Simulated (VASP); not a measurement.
# Sb (Antimony): structure and properties in VASP

How well does PBE reproduce what experiment finds for Sb (Antimony)? The cell is relaxed first, and properties follow on it. The steps: full relaxation (PBE), second relaxation, density, ELF and potential (PBE), band structure (PBE), density of states (PBE), zone-centre phonons (PBE) and optical spectrum (PBE). The start is a cell from a database of measured crystal structures.

Calculated with VASP 6.6.1; PBE; plane waves and PAW (Sb).

**Measured values to reproduce.**

“Effect of pressure on the Raman modes of antimony” (2006, arxiv:cond-mat/0608676) quotes from earlier work for Sb, A7 (Sb-I) (quoted from earlier work, 4 K): lattice constant a (a, hexagonal cell) 4.3007 Å.

For Sb, rhombohedral beta-phase (grey arsenic type) (bulk-thickness antimony), “Two-dimensional antimonene single crystals grown by van der Waals epitaxy” (2016, pmc:5116078) gives, by Raman spectroscopy, 532 nm excitation, Lorentz fit: Raman mode (Eg, in-plane) 110.7 cm⁻¹; Raman mode (A1g, out-of-plane) 149.2 cm⁻¹.

This is a report of a sequence of runs, with most program output left out.

### Step 1. Starting point

Before any relaxation, the start is as follows. It takes space group R-3m (No. 166, trigonal). The conventional cell has a = 4.308 Å, b = 4.308 Å, c = 11.274 Å, α = 90.00°, β = 90.00°, γ = 120.00°. Sb has 3 Sb at 2.91 Å nearest.

### Step 2. Full relaxation (PBE)

Properties are meant for the cell that this level of theory prefers, so cell and atoms are relaxed first (ISIF = 3) until forces and stress are small; EDIFFG sets the threshold. PBE, the usual starting point, adds the gradient of the density.

Contents of INCAR:

```
SYSTEM = Sb
PREC = Accurate
ENCUT = 400
EDIFF = 1E-06
NELM = 100
ISMEAR = 0
SIGMA = 0.05
LREAL = .FALSE.
ALGO = Normal
GGA = PE
NBANDS = 11
LORBIT = 11
LWAVE = .FALSE.
LCHARG = .FALSE.
KPAR = 2
IBRION = 2
NSW = 60
ISIF = 3
EDIFFG = -0.01
```

Contents of POSCAR:

```
Sb
1.0
    2.1542000000      1.2437279499      3.7580000000
   -2.1542000000      1.2437279499      3.7580000000
    0.0000000000     -2.4874558998      3.7580000000
Sb
2
Direct
    0.2334900000      0.2334900000      0.2334900000
    0.7665100000      0.7665100000      0.7665100000
```

Contents of KPOINTS:

```
Automatic mesh
0
Gamma
6 6 6
0 0 0
```

PAW data sets: Sb (PBE family, release 64).

Command:

```
$ mpirun -np 2 vasp_std
```

Wall time 21 s (2 MPI ranks of Intel Xeon 6975P-C (Granite Rapids), shared host); peak memory 0.32 GiB.

The k-mesh is coarse for a metal. The run keeps the 12 symmetry operations of its start, so it cannot find a distortion of lower symmetry.

The steps of the relaxation:

| step | energy less that of the first step (eV) | largest force (eV/Å) | pressure (GPa) | volume (Å³) |
| --- | --- | --- | --- | --- |
| 1 | 0.0000 | 0.1082 | 2.85 | 60.41 |
| 2 | -0.0149 | 0.2966 | -1.48 | 65.24 |
| 3 | -0.0249 | 0.1491 | 0.05 | 63.29 |
| 4 | -0.0267 | 0.1020 | 0.04 | 63.50 |
| 5 | -0.0283 | 0.0133 | 0.02 | 63.88 |
| 6 | -0.0284 | 0.0125 | 0.03 | 63.99 |
| 7 | -0.0287 | 0.0035 | -0.01 | 64.11 |
| 8 | -0.0289 | 0.0062 | -0.05 | 64.23 |
| 9 | -0.0288 | 0.0089 | 0.08 | 64.09 |
| 10 | -0.0289 | 0.0002 | 0.00 | 64.17 |

| conventional cell, symmetrised | before | after | change |
| --- | --- | --- | --- |
| a (Å) | 4.308 | 4.378 | +1.6 % |
| b (Å) | 4.308 | 4.378 | +1.6 % |
| c (Å) | 11.274 | 11.601 | +2.9 % |
| volume (Å³/atom) | 30.21 | 32.09 | +6.2 % |

The atoms that moved most (Å, as changes of fractional coordinates times the final cell):

| atom | dx | dy | dz | length |
| --- | --- | --- | --- | --- |
| Sb1 | 0.000 | 0.000 | -0.020 | 0.020 |
| Sb2 | 0.000 | 0.000 | 0.020 | 0.020 |

Final coordinates:

```xyz
2
Lattice="2.1888 1.2637 3.8670 -2.1888 1.2637 3.8670 0.0000 -2.5274 3.8670" Properties=species:S:1:pos:R:3 pbc="T T T"
Sb    0.0000    0.0000    2.6886
Sb    0.0000    0.0000    8.9125
```

This step gave:

| Item | Value |
| --- | --- |
| electrons | 10 |
| bands | 11 |
| irreducible k-points | 32 |
| symmetry operations | 12 |
| free energy (TOTEN) | -8.296 eV |
| energy at zero smearing | -8.296 eV |
| Fermi energy | 6.509 eV |
| pressure | 0.003266 GPa |
| metallic | yes |
| SCF cycles over all ionic steps | 57 |

It ends with forces under 0.001 eV/Å and a pressure of 0.00 GPa. The volume lies +6.2 % from that of the database's start.

### Step 3. Second relaxation

The basis stayed that of the start cell while the cell moved. A rerun from the cell reached resets it; the error of the finite cutoff stays.

INCAR is that of step 2.

Contents of POSCAR:

```
Sb
1.0
    2.1887527198      1.2636769720      3.8670127935
   -2.1887527198      1.2636769720      3.8670127935
    0.0000000000     -2.5273539440      3.8670127935
Sb
2
Direct
    0.2317512478      0.2317512478      0.2317512478
    0.7682487522      0.7682487522      0.7682487522
```

KPOINTS is that of step 2.

Command:

```
$ mpirun -np 2 vasp_std
```

The job ended after 3.8 s (2 MPI ranks; peak memory 0.3 GiB; 6.7 s of CPU time).

Little changed from the start: no atom moved by 0.005 Å and no cell edge by 0.1 %.

Numbers from this step:

* pressure: 0.009940 GPa
* SCF cycles over all ionic steps: 10

It ends with forces under 0.001 eV/Å and a pressure of 0.01 GPa. The volume moved by under 0.01 %: the run met its threshold at the first step.

### Step 4. Density, ELF and potential (PBE)

The relaxed cell gets a fresh self-consistent run, on a basis set for its own volume, to fix the density and to check the remaining stress.

Changes to INCAR since step 3:

```diff
@@ -13,7 +13,5 @@
 LWAVE = .FALSE.
-LCHARG = .FALSE.
-KPAR = 2
-IBRION = 2
-NSW = 60
-ISIF = 3
-EDIFFG = -0.01
+LCHARG = .TRUE.
+ISIF = 2
+LELF = .TRUE.
+LVHAR = .TRUE.
```

POSCAR is that of step 3.

KPOINTS is that of step 3.

Command:

```
$ mpirun -np 2 vasp_std
```

Elapsed: 4 s, on 2 MPI ranks; peak memory 0.26 GiB.

This step gave:

```yaml
scf_cycles: 10
bands: 12
pressure: 0.009937 GPa
```

Valence electrons inside each PAW sphere by angular momentum. Sphere charges, by row:

| atom | s (e) | p (e) | d (e) | tot (e) |
| --- | --- | --- | --- | --- |
| Sb1 | 1.218 | 1.129 | 0.031 | 2.378 |
| Sb2 | 1.218 | 1.129 | 0.031 | 2.378 |

Valence density in the ac plane of the conventional cell at fractional y = 0.000, with atoms of Sb within 0.2 Å of it. It is the smooth field of the valence electrons, not physical close to the nuclei.

Values in e/Å³, 24 rows by 14 columns, each cell a mean:
```
 0.02  0.03  0.04  0.05  0.08  0.11  0.14  0.15  0.13  0.10  0.07  0.04  0.03  0.03
 0.05  0.06  0.07  0.08  0.11  0.15  0.17  0.18  0.16  0.13  0.10  0.07  0.06  0.06
 0.15  0.15  0.14  0.14  0.15  0.17  0.19  0.19  0.18  0.16  0.15  0.14  0.15  0.15
 0.31  0.31  0.29  0.24  0.19  0.17  0.16  0.16  0.16  0.18  0.21  0.26  0.30  0.31
 0.05  0.21  0.35  0.32  0.21  0.14  0.11  0.11  0.12  0.17  0.26  0.35  0.31  0.12
-0.26  0.04  0.32  0.32  0.20  0.11  0.07  0.07  0.09  0.14  0.26  0.35  0.22 -0.13
 0.18  0.30  0.36  0.27  0.15  0.08  0.06  0.05  0.07  0.11  0.20  0.32  0.35  0.23
 0.34  0.31  0.24  0.16  0.11  0.08  0.07  0.06  0.07  0.09  0.13  0.20  0.28  0.33
 0.14  0.13  0.11  0.09  0.09  0.10  0.11  0.11  0.11  0.09  0.09  0.10  0.12  0.13
 0.05  0.05  0.06  0.08  0.11  0.15  0.18  0.19  0.17  0.13  0.09  0.07  0.05  0.05
 0.03  0.03  0.05  0.08  0.13  0.20  0.25  0.27  0.23  0.17  0.11  0.06  0.04  0.03
 0.02  0.03  0.05  0.08  0.15  0.22  0.29  0.31  0.27  0.19  0.11  0.07  0.04  0.03
 0.02  0.03  0.05  0.08  0.14  0.22  0.28  0.30  0.26  0.18  0.11  0.06  0.04  0.03
 0.03  0.04  0.05  0.08  0.12  0.18  0.23  0.25  0.21  0.16  0.10  0.06  0.04  0.03
 0.07  0.07  0.07  0.08  0.10  0.13  0.16  0.16  0.15  0.12  0.09  0.07  0.07  0.07
 0.20  0.18  0.14  0.11  0.09  0.09  0.09  0.09  0.09  0.09  0.10  0.12  0.16  0.19
 0.36  0.36  0.30  0.20  0.12  0.08  0.06  0.06  0.06  0.09  0.15  0.25  0.34  0.36
-0.01  0.20  0.35  0.30  0.17  0.09  0.06  0.05  0.07  0.12  0.23  0.34  0.31  0.08
-0.24  0.05  0.32  0.33  0.21  0.12  0.08  0.08  0.10  0.16  0.26  0.35  0.22 -0.11
 0.21  0.29  0.35  0.30  0.21  0.15  0.13  0.12  0.14  0.18  0.25  0.33  0.34  0.25
 0.27  0.26  0.23  0.20  0.18  0.17  0.17  0.17  0.17  0.17  0.19  0.22  0.25  0.27
 0.11  0.11  0.11  0.12  0.14  0.17  0.19  0.19  0.18  0.15  0.13  0.11  0.11  0.11
 0.04  0.04  0.05  0.07  0.10  0.13  0.16  0.17  0.15  0.12  0.08  0.06  0.05  0.04
 0.02  0.02  0.03  0.05  0.07  0.11  0.13  0.14  0.12  0.09  0.06  0.04  0.03  0.02
```
Columns run along a (4.4 Å), rows up along c (11.6 Å), edges of the conventional cell, whose origin can differ from the input's. Atoms in or near the plane, at fractional coordinates: Sb at (0.00, 0.23), Sb at (0.00, 0.77).

ELF in the ac plane of the conventional cell at fractional y = 0.000, with atoms of Sb within 0.2 Å of it. It is the smooth field of the valence electrons, not physical close to the nuclei.

Values, 24 rows by 14 columns, each cell a mean:
```
0.04 0.04 0.07 0.13 0.22 0.34 0.42 0.44 0.39 0.28 0.17 0.09 0.05 0.04
0.17 0.17 0.19 0.26 0.38 0.51 0.60 0.61 0.56 0.46 0.32 0.22 0.17 0.17
0.48 0.47 0.45 0.46 0.50 0.57 0.62 0.63 0.60 0.54 0.48 0.45 0.46 0.48
0.71 0.71 0.69 0.65 0.59 0.54 0.52 0.52 0.53 0.56 0.62 0.68 0.70 0.71
0.69 0.74 0.78 0.75 0.63 0.46 0.35 0.32 0.39 0.54 0.70 0.77 0.76 0.71
0.67 0.75 0.81 0.78 0.62 0.36 0.18 0.15 0.24 0.48 0.72 0.81 0.79 0.70
0.83 0.85 0.86 0.77 0.53 0.24 0.11 0.09 0.15 0.36 0.66 0.82 0.86 0.84
0.88 0.86 0.77 0.57 0.32 0.19 0.18 0.18 0.18 0.24 0.43 0.67 0.82 0.87
0.61 0.54 0.39 0.26 0.25 0.34 0.45 0.48 0.41 0.29 0.24 0.31 0.46 0.58
0.16 0.14 0.13 0.19 0.35 0.54 0.65 0.67 0.61 0.46 0.27 0.15 0.13 0.15
0.04 0.05 0.10 0.24 0.44 0.62 0.71 0.73 0.68 0.55 0.34 0.16 0.07 0.04
0.03 0.05 0.11 0.26 0.47 0.65 0.74 0.76 0.71 0.57 0.37 0.18 0.07 0.03
0.03 0.05 0.11 0.26 0.46 0.64 0.74 0.76 0.70 0.57 0.37 0.18 0.07 0.03
0.05 0.06 0.10 0.22 0.42 0.60 0.70 0.72 0.66 0.53 0.32 0.15 0.08 0.05
0.29 0.24 0.18 0.19 0.31 0.48 0.60 0.63 0.56 0.40 0.25 0.17 0.20 0.27
0.75 0.69 0.54 0.35 0.25 0.27 0.35 0.37 0.31 0.25 0.28 0.43 0.62 0.73
0.88 0.88 0.83 0.66 0.40 0.19 0.13 0.13 0.15 0.27 0.52 0.76 0.86 0.88
0.77 0.82 0.84 0.79 0.58 0.28 0.12 0.09 0.17 0.41 0.69 0.83 0.84 0.79
0.65 0.73 0.79 0.77 0.63 0.40 0.23 0.20 0.29 0.51 0.71 0.79 0.77 0.69
0.72 0.75 0.76 0.73 0.62 0.49 0.41 0.40 0.44 0.55 0.68 0.75 0.76 0.73
0.66 0.65 0.63 0.59 0.56 0.56 0.57 0.57 0.56 0.56 0.57 0.61 0.64 0.65
0.36 0.35 0.35 0.38 0.47 0.56 0.63 0.64 0.60 0.52 0.42 0.36 0.35 0.36
0.10 0.11 0.13 0.20 0.33 0.46 0.55 0.56 0.51 0.40 0.27 0.16 0.12 0.10
0.03 0.03 0.05 0.10 0.19 0.29 0.37 0.38 0.34 0.25 0.15 0.08 0.04 0.03
```
Columns run along a (4.4 Å), rows up along c (11.6 Å), edges of the conventional cell, whose origin can differ from the input's. Atoms in or near the plane, at fractional coordinates: Sb at (0.00, 0.23), Sb at (0.00, 0.77).

Electrostatic potential energy in the ac plane of the conventional cell at fractional y = 0.000, with atoms of Sb within 0.2 Å of it. With pseudopotentials it is smooth inside the atoms' cores, unlike the true potential.

Ten even steps from '_' (-82 eV) to '@' (3 eV), each cell a mean:
```
@@@@@@@@@@@@@@@@@@@@@@@@@@@@
@@@@@@@@@@@@@@@@@@@@@@@@@@@@
@@@@@@@@@@@@@@@@@@@@@@@@@@@@
**##%%@@@@@@@@@@@@@@@@@@##**
__..==%%@@@@@@@@@@@@@@##--__
____--##@@@@@@@@@@@@%%++..__
..::++%%@@@@@@@@@@@@@@##==..
##%%@@@@@@@@@@@@@@@@@@@@%%##
@@@@@@@@@@@@@@@@@@@@@@@@@@@@
@@@@@@@@@@@@@@@@@@@@@@@@@@@@
@@@@@@@@@@@@@@@@@@@@@@@@@@@@
@@@@@@@@@@@@@@@@@@@@@@@@@@@@
@@@@@@@@@@@@@@@@@@@@@@@@@@@@
@@@@@@@@@@@@@@@@@@@@@@@@@@@@
@@@@@@@@@@@@@@@@@@@@@@@@@@@@
@@@@@@@@@@@@@@@@@@@@@@@@@@@@
++**%%@@@@@@@@@@@@@@@@%%##++
__..==%%@@@@@@@@@@@@@@**::__
____--##@@@@@@@@@@@@%%++..__
..--**%%@@@@@@@@@@@@@@##==::
##%%@@@@@@@@@@@@@@@@@@@@%%%%
@@@@@@@@@@@@@@@@@@@@@@@@@@@@
@@@@@@@@@@@@@@@@@@@@@@@@@@@@
@@@@@@@@@@@@@@@@@@@@@@@@@@@@
```
Columns run along a (4.4 Å; values clipped at the 3rd and 97th percentile), rows up along c (11.6 Å), edges of the conventional cell, whose origin can differ from the input's. Atoms in or near the plane, at fractional coordinates: Sb at (0.00, 0.23), Sb at (0.00, 0.77).

In this run the pressure is 0.01 GPa, small enough to go on.

### Step 5. Band structure (PBE)

Levels along the symmetry lines show where the bands peak and cross; KPOINTS_OPT computes them in the converged potential.

Contents of INCAR:

```
SYSTEM = Sb
PREC = Accurate
ENCUT = 400
EDIFF = 1E-06
NELM = 100
ISMEAR = 0
SIGMA = 0.05
LREAL = .FALSE.
ALGO = Normal
GGA = PE
NBANDS = 17
LORBIT = 11
LWAVE = .FALSE.
LCHARG = .FALSE.
KPAR = 2
```

POSCAR is that of step 4.

KPOINTS is that of step 4.

Contents of KPOINTS_OPT:

```
Line mode
16
Line-mode
Reciprocal
  0.00000000   0.00000000   0.00000000 GAMMA
  0.50000000   0.00000000   0.00000000 L

  0.50000000   0.00000000   0.00000000 L
  0.50000000   0.23785842  -0.23785842 B1

  0.76214158   0.50000000   0.23785842 B
  0.50000000   0.50000000   0.50000000 Z

  0.50000000   0.50000000   0.50000000 Z
  0.00000000   0.00000000   0.00000000 GAMMA

  0.00000000   0.00000000   0.00000000 GAMMA
  0.36892921   0.00000000  -0.36892921 X

  0.63107079   0.36892921   0.00000000 Q
  0.50000000   0.50000000   0.00000000 F

  0.50000000   0.50000000   0.00000000 F
  0.63107079   0.63107079   0.23785842 P1

  0.63107079   0.63107079   0.23785842 P1
  0.50000000   0.50000000   0.50000000 Z

  0.50000000   0.00000000   0.00000000 L
  0.76214158   0.36892921   0.36892921 P
```

Command:

```
$ mpirun -np 2 vasp_std
```

Wall time 21 s (2 MPI ranks); peak memory 0.34 GiB.

Spin-orbit coupling is off here; with elements this heavy it splits and shifts levels by tenths of an eV or more.

Numbers from this step:

| Quantity | Value |
| --- | --- |
| bands | 17 |
| pressure | 0.01002 GPa |

Electronic bands along the path, in eV, zero at the Fermi level; # counts the bands kept:

| point | #1 | #2 | #3 | #4 | #5 | #6 | #7 | #8 |
| --- | --- | --- | --- | --- | --- | --- | --- | --- |
| Γ | -5.05 | -1.89 | -1.64 | -1.64 | 1.92 | 2.60 | 2.60 | 5.27 |
| 0.53 of the way | -7.11 | -1.89 | -1.81 | -1.03 | 1.09 | 1.34 | 1.48 | 5.10 |
| L | -9.30 | -1.88 | -1.79 | -0.22 | -0.18 | 0.31 | 0.75 | 7.42 |
| 0.53 of the way | -9.27 | -4.02 | -2.79 | -1.43 | 0.55 | 3.02 | 3.50 | 6.08 |
| B1 | -8.83 | -4.61 | -4.43 | -0.77 | 0.80 | 4.52 | 4.59 | 5.79 |
| jump to B | -8.83 | -4.61 | -4.43 | -0.77 | 0.80 | 4.52 | 4.59 | 5.79 |
| 0.47 of the way | -8.42 | -4.03 | -3.17 | -0.30 | 0.42 | 3.47 | 3.86 | 5.68 |
| Z | -8.58 | -1.23 | -1.23 | -0.53 | 0.35 | 0.35 | 1.18 | 6.78 |
| 0.53 of the way | -6.74 | -1.52 | -1.52 | -0.97 | 1.48 | 1.48 | 1.67 | 5.02 |
| Γ | -5.05 | -1.89 | -1.64 | -1.64 | 1.92 | 2.60 | 2.60 | 5.27 |
| 0.47 of the way | -7.12 | -2.99 | -1.17 | -1.09 | 0.60 | 0.91 | 3.15 | 4.42 |
| X | -8.94 | -4.88 | -2.89 | -2.74 | 2.73 | 2.97 | 4.29 | 5.55 |
| jump to Q | -8.94 | -4.88 | -2.89 | -2.74 | 2.73 | 2.97 | 4.29 | 5.55 |
| 0.53 of the way | -8.18 | -5.02 | -3.31 | -3.20 | 2.15 | 4.17 | 4.70 | 6.24 |
| F | -7.94 | -5.00 | -3.43 | -3.36 | 1.67 | 4.67 | 5.39 | 6.45 |
| 0.47 of the way | -8.11 | -5.02 | -3.27 | -3.17 | 1.88 | 4.21 | 5.09 | 6.25 |
| P1 | -8.50 | -4.92 | -2.96 | -2.51 | 2.34 | 3.12 | 4.65 | 5.64 |
| 0.47 of the way | -8.44 | -3.87 | -2.23 | -1.41 | 1.78 | 1.93 | 3.88 | 5.45 |
| Z | -8.58 | -1.23 | -1.23 | -0.53 | 0.35 | 0.35 | 1.18 | 6.78 |
| jump to L | -9.30 | -1.88 | -1.79 | -0.22 | -0.18 | 0.31 | 0.75 | 7.42 |
| 0.53 of the way | -9.06 | -3.71 | -2.42 | -1.66 | 1.54 | 1.72 | 2.99 | 5.35 |
| P | -8.50 | -4.92 | -2.96 | -2.51 | 2.34 | 3.12 | 4.65 | 5.64 |

There is no gap at this level.

### Step 6. Density of states (PBE)

A density of states needs more k-points than a total energy; ISMEAR = -5 takes tetrahedra, and LORBIT projects the states on the PAW spheres. The mesh is finer than in the run before.

Changes to INCAR since step 5:

```diff
@@ -5,3 +5,3 @@
 NELM = 100
-ISMEAR = 0
+ISMEAR = -5
 SIGMA = 0.05
@@ -15 +15,2 @@
 KPAR = 2
+NEDOS = 2001
```

POSCAR is that of step 5.

Contents of KPOINTS:

```
Automatic mesh
0
Gamma
9 9 9
0 0 0
```

Command:

```
$ mpirun -np 2 vasp_std
```

Run time: 14 s. Hardware: 2 MPI ranks; peak memory 0.37 GiB; 28 s of CPU time.

This mesh shows a gap, but another run on the same cell finds none, so it misses the points where the bands meet. On this mesh force components of up to 0.09 eV/Å appear, so the relaxed positions are not converged with the sampling.

This step gave:

```
irreducible k-points : 85
free energy (TOTEN)  : -8.279 eV
Fermi energy         : 6.404 eV
pressure             : 0.03533 GPa
```

The density of states has structure finer than the step of the table below, so its rows give means over 0.5 eV, whole bins alone (the curve runs from -12.0 to 6.99 eV). Peaks (eV: height): total 1.07: 2.23, 2.19: 2.29, 4.67: 1.90, 5.55: 2.16; Sb p -1.81: 0.677, 1.07: 0.763, 2.19: 0.737, 3.39: 0.598; Sb s -9.97: 0.930, -8.29: 0.853, 0.91: 0.166; Sb d 2.19: 0.106, 3.55: 0.0742, 4.67: 0.151, 5.55: 0.225.

States under -12.0 eV and over 7.0 eV are left out. Table of density of states by energy, zero at the valence-band top; means over each step; values in states/eV/cell:

| energy (eV) | total | Sb p | Sb s | Sb d |
| --- | --- | --- | --- | --- |
| -11.5 | 0.455 | 0.00674 | 0.229 | 0 |
| -11.0 | 0.723 | 0.0156 | 0.371 | 4.2e-4 |
| -10.5 | 0.971 | 0.0249 | 0.511 | 0.00114 |
| -10.0 | 1.34 | 0.0353 | 0.727 | 0.00263 |
| -9.5 | 0.344 | 0.00981 | 0.189 | 7.9e-4 |
| -9.0 | 0.518 | 0.0204 | 0.283 | 0.00120 |
| -8.5 | 1.12 | 0.0423 | 0.624 | 0.00304 |
| -8.0 | 1.08 | 0.0423 | 0.612 | 0.00309 |
| -7.5 | 0.561 | 0.0241 | 0.329 | 0.00144 |
| -7.0 | 0.336 | 0.0156 | 0.203 | 8.2e-4 |
| -6.5 | 0.208 | 0.00995 | 0.130 | 2.3e-4 |
| -6.0 | 0.117 | 0.00516 | 0.0770 | 0 |
| -5.5 | 0.0585 | 0.00211 | 0.0407 | 0 |
| -5.0 | 0.140 | 0.0402 | 0.00768 | 2.1e-4 |
| -4.5 | 0.879 | 0.275 | 0.0158 | 0.00282 |
| -4.0 | 0.936 | 0.304 | 0.0192 | 0.00483 |
| -3.5 | 1.31 | 0.446 | 0.0267 | 0.00804 |
| -3.0 | 1.69 | 0.601 | 0.0374 | 0.0121 |
| -2.5 | 1.66 | 0.603 | 0.0489 | 0.0150 |
| -2.0 | 1.75 | 0.658 | 0.0611 | 0.0182 |
| -1.5 | 1.54 | 0.589 | 0.0705 | 0.0181 |
| -1.0 | 1.27 | 0.466 | 0.0931 | 0.0162 |
| -0.5 | 0.760 | 0.261 | 0.0747 | 0.0109 |
| 0.0 | 0.0741 | 0.0244 | 0.00891 | 0.00102 |
| 0.5 | 0.346 | 0.110 | 0.0309 | 0.00893 |
| 1.0 | 1.91 | 0.647 | 0.143 | 0.0499 |
| 1.5 | 1.49 | 0.524 | 0.0853 | 0.0447 |
| 2.0 | 1.87 | 0.623 | 0.0768 | 0.0773 |
| 2.5 | 1.42 | 0.529 | 0.0532 | 0.0545 |
| 3.0 | 1.25 | 0.493 | 0.0376 | 0.0479 |
| 3.5 | 1.45 | 0.554 | 0.0372 | 0.0679 |
| 4.0 | 0.962 | 0.382 | 0.0229 | 0.0459 |
| 4.5 | 1.43 | 0.403 | 0.0215 | 0.105 |
| 5.0 | 1.61 | 0.432 | 0.0236 | 0.123 |
| 5.5 | 1.80 | 0.406 | 0.0173 | 0.178 |
| 6.0 | 0.928 | 0.158 | 0.00718 | 0.120 |
| 6.5 | 0.941 | 0.0912 | 0.00658 | 0.151 |

Force by atom:

| atom | x (eV/Å) | y (eV/Å) | z (eV/Å) | size |
| --- | --- | --- | --- | --- |
| Sb1 | 0.0000 | 0.0000 | 0.0929 | 0.0929 |
| Sb2 | 0.0000 | 0.0000 | -0.0929 | 0.0929 |

### Step 7. Zone-centre phonons (PBE)

Zone-centre modes test whether the atoms sit at a minimum within this cell. IBRION = 8 takes the force constants from linear response, which needs tightly converged orbitals.

Contents of INCAR:

```
SYSTEM = Sb
PREC = Accurate
ENCUT = 400
EDIFF = 1E-08
NELM = 100
ISMEAR = 1
SIGMA = 0.2
LREAL = .FALSE.
ALGO = Normal
GGA = PE
NBANDS = 11
LORBIT = 11
LWAVE = .FALSE.
LCHARG = .FALSE.
KPAR = 2
IBRION = 8
ISIF = 2
```

POSCAR is that of step 6.

Contents of KPOINTS:

```
Automatic mesh
0
Gamma
11 11 11
0 0 0
```

Command:

```
$ mpirun -np 2 vasp_std
```

Run time: 2.2 min. Hardware: 2 MPI ranks; peak memory 1.3 GiB; 4.3 min of CPU time.

Energies printed during the response cycles are not total energies of the cell.

This step gave:

* bands: 11
* irreducible k-points: 146
* pressure of the cell: 0.02860 GPa
* largest force of the cell: 0.09791 eV/Å
* Fermi energy: 6.611 eV

(Part 1 of 2 ends here.)

[Lines on the potential files, build, host, timing and source positions are cut from VASP's logs without a mark.]

[Logs are printed without paths, hosts, clocks, repeated set-up lines and the standing remarks that a program may print on its own settings, such as how far it seeks lower states.]

[Hosts, paths, dates, database ids (printed as entryN), source tags and the programs' standing remarks are cut or masked in the printed files.]

[A measured line is paired with the nearest computed mode of its activity, which favours agreement.]

[In band tables of VASP the shares of atoms and orbitals are scaled to a sum of 1 inside the atoms' spheres.]
